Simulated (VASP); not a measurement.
# LaTeCl (P4/nmm) in VASP: notebook

LaTeCl is run at these levels: PBEsol; tasks: single point.

Everything below comes from runs of VASP 6.6.1. Logs are shortened: lines on timing, memory, paths and dates and some standing lists are left out, and cuts for length are marked.

## (1) The cell of the first run

Symmetry: P4/nmm, No. 129, tetragonal system. The conventional cell has a = 4.462 Å, b = 4.462 Å, c = 8.150 Å, α = 90.00°, β = 90.00°, γ = 90.00°. La (site symmetry 4mm) has 4 Cl at 2.97 Å and 5 Te at 3.24 to 3.31 Å within 3.9 Å. Te (site symmetry 4mm) has 5 La at 3.24 to 3.31 Å and 4 Cl at 3.70 Å and 4 Te at 3.88 Å within 4.3 Å. Within 3.9 Å of Cl (site symmetry -4m2) lie 4 La at 2.97 Å and 4 Cl at 3.16 Å and 4 Te at 3.70 Å.

## (2) Single point, PBEsol

Input file INCAR:

```
SYSTEM = LaTeCl
PREC = Accurate ; ENCUT = 520
EDIFF = 1E-6 ; ISMEAR = 0
SIGMA = 0.01 ; LREAL = .FALSE.
LASPH = .TRUE. ; NELM = 60
ALGO = Normal ; ISIF = 2
LWAVE = .FALSE. ; LCHARG = .FALSE.
GGA = PS ; NBANDS = 33
```

Input file KPOINTS:

```
Automatic mesh
0
G
  4 4 3
  0 0 0
```

Input file POSCAR:

```
LaTeCl
1.0
    4.4622204383      0.0000000000      0.0000000000
    0.0000000000      4.4622204383      0.0000000000
    0.0000000000      0.0000000000      8.1502690769
La Te Cl
2 2 2
Direct
    0.0000000000      0.5000000000      0.7591020000
    0.5000000000      0.0000000000      0.2408980000
    0.0000000000      0.5000000000      0.3619310000
    0.5000000000      0.0000000000      0.6380690000
    0.0000000000      0.0000000000      0.0000000000
    0.5000000000      0.5000000000      0.0000000000
```

Potentials or basis: VASP PAW PBE potentials, release 64 (La, Te, Cl).

On the command line:

```sh
> cat potpaw_PBE.64/La/POTCAR potpaw_PBE.64/Te/POTCAR potpaw_PBE.64/Cl/POTCAR > POTCAR
> mpirun -np 1 vasp_std > vasp.out
```

OUTCAR:

```text
SYSTEM = LaTeCl
   PREC = Accurate
   ENCUT = 520
   EDIFF = 1E-6
   ISMEAR = 0
   LREAL = .FALSE.
   LASPH = .TRUE.
   NELM = 60
   ISIF = 2
   GGA = PS

 ion  position               nearest neighbor table
   1  0.000  0.500  0.759-   5 2.97   6 2.97   5 2.97   6 2.97   3 3.24   4 3.31   4 3.31   4 3.31
                             4 3.31
   2  0.500  0.000  0.241-   5 2.97   6 2.97   6 2.97   5 2.97   4 3.24   3 3.31   3 3.31   3 3.31
                             3 3.31
   3  0.000  0.500  0.362-   1 3.24   2 3.31   2 3.31   2 3.31   2 3.31
   4  0.500  0.000  0.638-   2 3.24   1 3.31   1 3.31   1 3.31   1 3.31
   5  0.000  0.000  0.000-   1 2.97   2 2.97   1 2.97   2 2.97
   6  0.500  0.500  0.000-   1 2.97   2 2.97   2 2.97   1 2.97

  LATTYP: Found a simple tetragonal cell.
 ALAT       =     4.4622204383
 C/A-ratio  =     1.8265052544

  Lattice vectors:

 A1 = (   4.4622204383,   0.0000000000,   0.0000000000)
 A2 = (   0.0000000000,   4.4622204383,   0.0000000000)
 A3 = (   0.0000000000,   0.0000000000,   8.1502690769)

Analysis of symmetry for initial positions (statically):
=====================================================================
 Subroutine PRICEL returns:
 Original cell was already a primitive cell.

 Routine SETGRP: Setting up the symmetry group for a
 simple tetragonal supercell.

 Subroutine GETGRP returns: Found 16 space group operations
 (whereof  8 operations were pure point group operations)
 out of a pool of 16 trial point group operations.

The static configuration has the point symmetry D_2d.
 The point group associated with its full space group is D_4h.

Analysis of symmetry for dynamics (positions and initial velocities):
=====================================================================
 Subroutine PRICEL returns:
 Original cell was already a primitive cell.

 Routine SETGRP: Setting up the symmetry group for a
 simple tetragonal supercell.

 Subroutine GETGRP returns: Found 16 space group operations
 (whereof  8 operations were pure point group operations)
 out of a pool of 16 trial point group operations.

The dynamic configuration has the point symmetry D_2d.
 The point group associated with its full space group is D_4h.

 Subroutine INISYM returns: Found 16 space group operations
 (whereof  8 operations are pure point group operations),
 and found     1 'primitive' translations

----------------------------------------------------------------------------------------

                                     Primitive cell

  volume of cell :     162.2834

  direct lattice vectors                    reciprocal lattice vectors
     4.462220438  0.000000000  0.000000000     0.224103675  0.000000000  0.000000000
     0.000000000  4.462220438  0.000000000     0.000000000  0.224103675  0.000000000
     0.000000000  0.000000000  8.150269077     0.000000000  0.000000000  0.122695336

  length of vectors
     4.462220438  4.462220438  8.150269077     0.224103675  0.224103675  0.122695336

  position of ions in fractional coordinates (direct lattice)
     0.000000000  0.500000000  0.759102000
     0.500000000  0.000000000  0.240898000
     0.000000000  0.500000000  0.361931000
     0.500000000  0.000000000  0.638069000
     0.000000000  0.000000000  0.000000000
     0.500000000  0.500000000  0.000000000

  ion indices of the primitive-cell ions
   primitive index   ion index
                 1           1
                 2           2
                 3           3
                 4           4
                 5           5
                 6           6

----------------------------------------------------------------------------------------

 KPOINTS: Automatic mesh

Automatic generation of k-mesh.
 Grid dimensions read from file:
 generate k-points for:    4    4    3

 Generating k-lattice:

  Cartesian coordinates                     Fractional coordinates (reciprocal lattice)
     0.056025919  0.000000000  0.000000000     0.250000000  0.000000000  0.000000000
     0.000000000  0.056025919  0.000000000     0.000000000  0.250000000  0.000000000
     0.000000000  0.000000000  0.040898445     0.000000000  0.000000000  0.333333333

  Length of vectors
     0.056025919  0.056025919  0.040898445

  Shift w.r.t. Gamma in fractional coordinates (k-lattice)
     0.000000000  0.000000000  0.000000000

 Subroutine IBZKPT returns following result:
 ===========================================

 Found     12 irreducible k-points:

 Following reciprocal coordinates:
            Coordinates               Weight
  0.000000  0.000000  0.000000      1.000000
  0.250000  0.000000  0.000000      4.000000
  0.500000  0.000000  0.000000      2.000000
  0.250000  0.250000  0.000000      4.000000
  0.500000  0.250000  0.000000      4.000000
  0.500000  0.500000  0.000000      1.000000
  0.000000  0.000000  0.333333      2.000000
  0.250000  0.000000  0.333333      8.000000
  0.500000  0.000000  0.333333      4.000000
  0.250000  0.250000  0.333333      8.000000
  0.500000  0.250000  0.333333      8.000000
  0.500000  0.500000  0.333333      2.000000
   k-points           NKPTS =     12   k-points in BZ     NKDIM =     12   number of bands    NBANDS=     33
   number of dos      NEDOS =    301   number of ions     NIONS =      6
   total plane-waves  NPLWV =  82944
   dimension x,y,z NGX =    36 NGY =   36 NGZ =   64
   dimension x,y,z NGXF=    72 NGYF=   72 NGZF=  128
   ions per type =               2   2   2
   NGX,Y,Z   is equivalent  to a cutoff of  13.41, 13.41, 13.05 a.u.
   NGXF,Y,Z  is equivalent  to a cutoff of  26.82, 26.82, 26.11 a.u.
 SYSTEM =  LaTeCl
   PREC   = accura    normal or accurate (medium, high low for compatibility)
   ISTART =      0    job   : 0-new  1-cont  2-samecut
   ICHARG =      2    charge: 1-file 2-atom 10-const
   ISPIN  =      1    spin polarized calculation?
   LNONCOLLINEAR =      F non collinear calculations
   LSORBIT =      F    spin-orbit coupling
   LASPH  =      T    aspherical Exc in radial PAW
   ENCUT  =  520.0 eV  38.22 Ry    6.18 a.u.   8.30  8.30 15.15*2*pi/ulx,y,z
   NELM   =     60;   NELMIN=  2; NELMDL= -5     # of ELM steps
   EDIFF  = 0.1E-05   stopping-criterion for ELM
   LREAL  =      F    real-space projection
   EDIFFG = 0.1E-04   stopping-criterion for IOM
   NSW    =      0    number of steps for IOM
   IBRION =     -1    ionic relax: 0-MD 1-quasi-New 2-CG
   NFREE  =      0    steps in history (QN), initial steepest desc. (CG)
   ISIF   =      2    stress and relaxation
   ISYM   =      2    0-nonsym 1-usesym 2-fastsym
   POTIM  = 0.5000    time-step for ionic-motion
   TEBEG  =    0.0;   TEEND  =   0.0 temperature during run
   PSTRESS=    0.0 pullay stress
   NELECT =      48.0000    total number of electrons
   NUPDOWN=      -1.0000    fix difference up-down
   EMIN   =  10.00;   EMAX   =-10.00  energy-range for DOS
   EFERMI =   0.00;   METHOD = LEGACY
   ISMEAR =     0;   SIGMA  =   0.01  broadening in eV -4-tet -1-fermi 0-gaus
   EFERMI_NEDOS =   21; number of points for ismear=-14 and -15
   IALGO  =     38    algorithm
   IMIX   =      4    mixing-type and parameters
     AMIX     =   0.40;   BMIX     =  1.00
     AMIX_MAG =   1.60;   BMIX_MAG =  1.00
  volume/ion in A,a.u.               =      27.05       182.52
  Fermi-wavevector in a.u.,A,eV,Ry     =   1.090763  2.061244 16.187735  1.189765
  Thomas-Fermi vector in A             =   2.226995
   LORBIT       =      0    0 simple, 1 ext, 2 COOP (PROOUT), +10 PAW based schemes
   GGA     = PS    functional components
   LHFCALC =     F    Hartree Fock is set to
   AEXX    =    0.0000 exact exchange contribution
   IVDW    =     0    specifies the selected vdW correction
   LEPSILON=     F    determine dielectric tensor
   LRPA    =     F    only Hartree local field effects (RPA)
 non-spin polarized calculation
 Gauss-broadening in eV      SIGMA  =   0.01
  energy-cutoff  :      520.00
  volume of cell :      162.28
 maximum number of plane-waves:      4403
 NGX is ok and might be reduce to    36
   NGX = 17   NGY = 17   NGZ = 31

 number of electron      47.9999994 magnetization

 Free energy of the ion-electron system (eV)
  ---------------------------------------------------
  ext. energy  EPLUGINS =         0.00000000
  ---------------------------------------------------
  free energy    TOTEN  =       -33.68175496 eV

  energy without entropy =      -33.68175496  energy(sigma->0) =      -33.68175496

 E-fermi :   7.1701     XC(G=0): -10.0103

 val. band max:        7.1192349649   @ k =   0.0000   0.0000   0.0000
 cond. band min:       7.4945629009   @ k =   0.0000   0.0000   0.0000
 fundamental gap:      0.3753279360
 Fermi energy:         7.1700716813

 k-point     1 :       0.0000    0.0000    0.0000
  band No.  band energies     occupation
      1     -25.4955      2.00000
      2     -25.4854      2.00000
      3     -10.4130      2.00000
      4      -9.2293      2.00000
      5      -9.2072      2.00000
      6      -9.2072      2.00000
[... 25 lines left out ...]
     32       9.3594      0.00000
     33       9.4408      0.00000

 k-point     2 :       0.2500    0.0000    0.0000
  band No.  band energies     occupation
      1     -25.4888      2.00000
      2     -25.4817      2.00000
      3     -10.2899      2.00000
      4      -9.5645      2.00000
      5      -9.3353      2.00000
      6      -9.2513      2.00000
[... 25 lines left out ...]
     32       9.3675      0.00000
     33       9.4204      0.00000
[... 322 lines left out ...]
     32       9.3749      0.00000
     33       9.4088      0.00000

 k-point    12 :       0.5000    0.5000    0.3333
  band No.  band energies     occupation
      1     -25.4701      2.00000
      2     -25.4701      2.00000
      3     -10.0265      2.00000
      4     -10.0265      2.00000
      5      -9.3653      2.00000
      6      -9.3653      2.00000
[... 25 lines left out ...]
     32       9.3567      0.00000
     33       9.4108      0.00000

------------------------ aborting loop because EDIFF is reached ----------------------------------------

  FORCE on cell =-STRESS in cart. coord.  units (eV):
  Direction    XX          YY          ZZ          XY          YZ          ZX
  --------------------------------------------------------------------------------------
  -------------------------------------------------------------------------------------
  Total        0.8544239      0.8544239      0.9498143      0.0000000      0.0000000      0.0000000
  in kB        8.4354832      8.4354832      9.3772456      0.0000000      0.0000000      0.0000000
  external PRESSURE =       8.7494040 kB  Pullay stress =       0.0000000 kB

 VOLUME and BASIS-vectors are now :
 -----------------------------------------------------------------------------
  energy-cutoff  :      520.00
  volume of cell :      162.28
      direct lattice vectors                 reciprocal lattice vectors
     4.462220438  0.000000000  0.000000000     0.224103675  0.000000000  0.000000000
     0.000000000  4.462220438  0.000000000     0.000000000  0.224103675  0.000000000
     0.000000000  0.000000000  8.150269077     0.000000000  0.000000000  0.122695336

 POSITION                                       TOTAL-FORCE (eV/Angst)
 -----------------------------------------------------------------------------------
      0.00000      2.23111      6.18689         0.000000      0.000000      0.088019
      2.23111      0.00000      1.96338         0.000000      0.000000     -0.088019
      0.00000      2.23111      2.94984         0.000000      0.000000      0.004244
      2.23111      0.00000      5.20043         0.000000      0.000000     -0.004244
      0.00000      0.00000      0.00000         0.000000     -0.000000      0.000000
      2.23111      2.23111      0.00000        -0.000000      0.000000      0.000000
 -----------------------------------------------------------------------------------
    total drift:                                0.000000      0.000000      0.000000

  FREE ENERGIE OF THE ION-ELECTRON SYSTEM (eV)
  ---------------------------------------------------
  free  energy   TOTEN  =       -33.6817549574 eV

  energy  without entropy=      -33.6817549574  energy(sigma->0) =      -33.68175496
```

It took 47 s on 1 thread of Intel Xeon 6975P-C (Granite Rapids), shared host; peak memory 0.31 GiB.

What came out:

```yaml
Free_energy: -33.6818 eV
Pressure: 0.9 GPa
Largest_force: 0.088 eV/Å
Band_gap_on_the_k_mesh: 0.38 eV, direct
```

Forces on the atoms (eV/Å):
```
La   0.000  0.000  0.088
La   0.000  0.000 -0.088
Te   0.000  0.000  0.004
Te   0.000  0.000 -0.004
Cl   0.000  0.000  0.000
Cl   0.000  0.000  0.000
```

Stress tensor (GPa, compression positive):
```
0.84 0.00 0.00
0.00 0.84 0.00
0.00 0.00 0.94
```

Caveat: the PAW data sets were made with another functional, which shifts forces and pressure a little; spin-orbit coupling is left out, which moves the levels of the heavy elements. A k mesh can miss the band edges.

## (3) Single point, PBEsol

This run uses another cell than the first one, of 27.62 Å³/atom, 1.021 times its volume.

Input file INCAR:

```
SYSTEM = LaTeCl
PREC = Accurate
ENCUT = 520
EDIFF = 1E-7
ISMEAR = 0
SIGMA = 0.01
LREAL = .FALSE.
LASPH = .TRUE.
NELM = 100
ALGO = Normal
ISIF = 2
LWAVE = .FALSE.
LCHARG = .TRUE.
GGA = PS
LELF = .TRUE.
LVHAR = .TRUE.
NBANDS = 33
```

KPOINTS is that of step 2.

Changes to POSCAR since step 2:

```diff
@@ -2,5 +2,5 @@
 1.0
-    4.4622204383      0.0000000000      0.0000000000
-    0.0000000000      4.4622204383      0.0000000000
-    0.0000000000      0.0000000000      8.1502690769
+    4.4936455612      0.0000000000      0.0000000000
+    0.0000000000      4.4936455612      0.0000000000
+    0.0000000000      0.0000000000      8.2076672291
 La Te Cl
```

Potentials or basis: VASP PAW PBE potentials, release 64 (La, Te, Cl).

On the command line:

```sh
> cat potpaw_PBE.64/La/POTCAR potpaw_PBE.64/Te/POTCAR potpaw_PBE.64/Cl/POTCAR > POTCAR
> mpirun -np 1 vasp_std > vasp.out
```

OUTCAR:

```text
SYSTEM = LaTeCl
   PREC = Accurate
   ENCUT = 520
   EDIFF = 1E-7
   ISMEAR = 0
   LREAL = .FALSE.
   LASPH = .TRUE.
   NELM = 100
   ISIF = 2
   GGA = PS

 ion  position               nearest neighbor table
   1  0.000  0.500  0.759-   5 2.99   6 2.99   5 2.99   6 2.99   3 3.26   4 3.33   4 3.33   4 3.33
                             4 3.33
   2  0.500  0.000  0.241-   5 2.99   6 2.99   6 2.99   5 2.99   4 3.26   3 3.33   3 3.33   3 3.33
                             3 3.33
   3  0.000  0.500  0.362-   1 3.26   2 3.33   2 3.33   2 3.33   2 3.33
   4  0.500  0.000  0.638-   2 3.26   1 3.33   1 3.33   1 3.33   1 3.33
   5  0.000  0.000  0.000-   1 2.99   2 2.99   1 2.99   2 2.99
   6  0.500  0.500  0.000-   1 2.99   2 2.99   2 2.99   1 2.99

  LATTYP: Found a simple tetragonal cell.
 ALAT       =     4.4936455612
 C/A-ratio  =     1.8265052544

  Lattice vectors:

 A1 = (   4.4936455612,   0.0000000000,   0.0000000000)
 A2 = (   0.0000000000,   4.4936455612,   0.0000000000)
 A3 = (   0.0000000000,   0.0000000000,   8.2076672291)

Analysis of symmetry for initial positions (statically):
[... 175 lines left out ...]
 fundamental gap:      0.4502202631
 Fermi energy:         6.9392540720

 k-point     1 :       0.0000    0.0000    0.0000
  band No.  band energies     occupation
      1     -25.8006      2.00000
      2     -25.7918      2.00000
      3     -10.5790      2.00000
      4      -9.5137      2.00000
      5      -9.4943      2.00000
      6      -9.4943      2.00000
[... 421 lines left out ...]
     32       9.0507      0.00000
     33       9.0894      0.00000

------------------------ aborting loop because EDIFF is reached ----------------------------------------

  FORCE on cell =-STRESS in cart. coord.  units (eV):
  Direction    XX          YY          ZZ          XY          YZ          ZX
  --------------------------------------------------------------------------------------
  -------------------------------------------------------------------------------------
  Total       -0.4931438     -0.4931438     -0.4504867      0.0000000      0.0000000      0.0000000
  in kB       -4.7672379     -4.7672379     -4.3548695      0.0000000      0.0000000      0.0000000
  external PRESSURE =      -4.6297817 kB  Pullay stress =       0.0000000 kB

 VOLUME and BASIS-vectors are now :
 -----------------------------------------------------------------------------
  energy-cutoff  :      520.00
  volume of cell :      165.74
      direct lattice vectors                 reciprocal lattice vectors
     4.493645561  0.000000000  0.000000000     0.222536465  0.000000000  0.000000000
     0.000000000  4.493645561  0.000000000     0.000000000  0.222536465  0.000000000
     0.000000000  0.000000000  8.207667229     0.000000000  0.000000000  0.121837298

 POSITION                                       TOTAL-FORCE (eV/Angst)
 -----------------------------------------------------------------------------------
      0.00000      2.24682      6.23046        -0.000000      0.000000      0.088750
      2.24682      0.00000      1.97721         0.000000      0.000000     -0.088750
      0.00000      2.24682      2.97061        -0.000000      0.000000      0.009075
      2.24682      0.00000      5.23706         0.000000      0.000000     -0.009075
      0.00000      0.00000      0.00000        -0.000000     -0.000000     -0.000000
      2.24682      2.24682      0.00000        -0.000000      0.000000     -0.000000
 -----------------------------------------------------------------------------------
    total drift:                                0.000000      0.000000      0.000000

  FREE ENERGIE OF THE ION-ELECTRON SYSTEM (eV)
  ---------------------------------------------------
  free  energy   TOTEN  =       -33.6866296242 eV

  energy  without entropy=      -33.6866296242  energy(sigma->0) =      -33.68662962
```

stdout:

```text
POSCAR found type information on POSCAR LaTeCl
 POSCAR found :  3 types and       6 ions
 scaLAPACK will be used
 -----------------------------------------------------------------------------
|                                                                             |
|                                                                             |
|     You enforced a specific xc type in the INCAR file but a different       |
|     I HOPE YOU KNOW WHAT YOU ARE DOING!                                     |
|                                                                             |
 -----------------------------------------------------------------------------

 LDA part: xc-table for (Slater+PW92), standard interpolation
 POSCAR, INCAR and KPOINTS ok, starting setup
 FFT: planning ... GRIDC
 FFT: planning ... GRID_SOFT
 FFT: planning ... GRID
 WAVECAR not read
 entering main loop
```

It took 56 s on 1 thread of Intel Xeon 6975P-C (Granite Rapids), shared host; peak memory 0.31 GiB.

Results:

```
Free energy            : -33.6866 eV
Pressure               : -0.5 GPa
Largest force          : 0.089 eV/Å
Band gap on the k mesh : 0.45 eV, direct
```

Forces on the atoms (eV/Å):
```
La   0.000  0.000  0.089
La   0.000  0.000 -0.089
Te   0.000  0.000  0.009
Te   0.000  0.000 -0.009
Cl   0.000  0.000  0.000
Cl   0.000  0.000  0.000
```

Levels at points of the mesh, in eV from the valence-band top:
| k point | band 22 | band 23 | band 24 | band 25 | band 26 | band 27 |
| --- | --- | --- | --- | --- | --- | --- |
| (0.00, 0.00, 0.00) | -0.05 | -0.05 | 0.00 | 0.45 | 1.73 | 1.91 |
| (0.50, 0.00, 0.00) | -1.70 | -1.24 | -1.24 | 1.99 | 1.99 | 2.13 |
| (0.50, 0.50, 0.00) | -1.76 | -0.98 | -0.98 | 1.95 | 1.95 | 2.16 |

Caveat: the PAW data sets were made with another functional, which shifts forces and pressure a little; spin-orbit coupling is left out, which moves the levels of the heavy elements. A k mesh can miss the band edges.
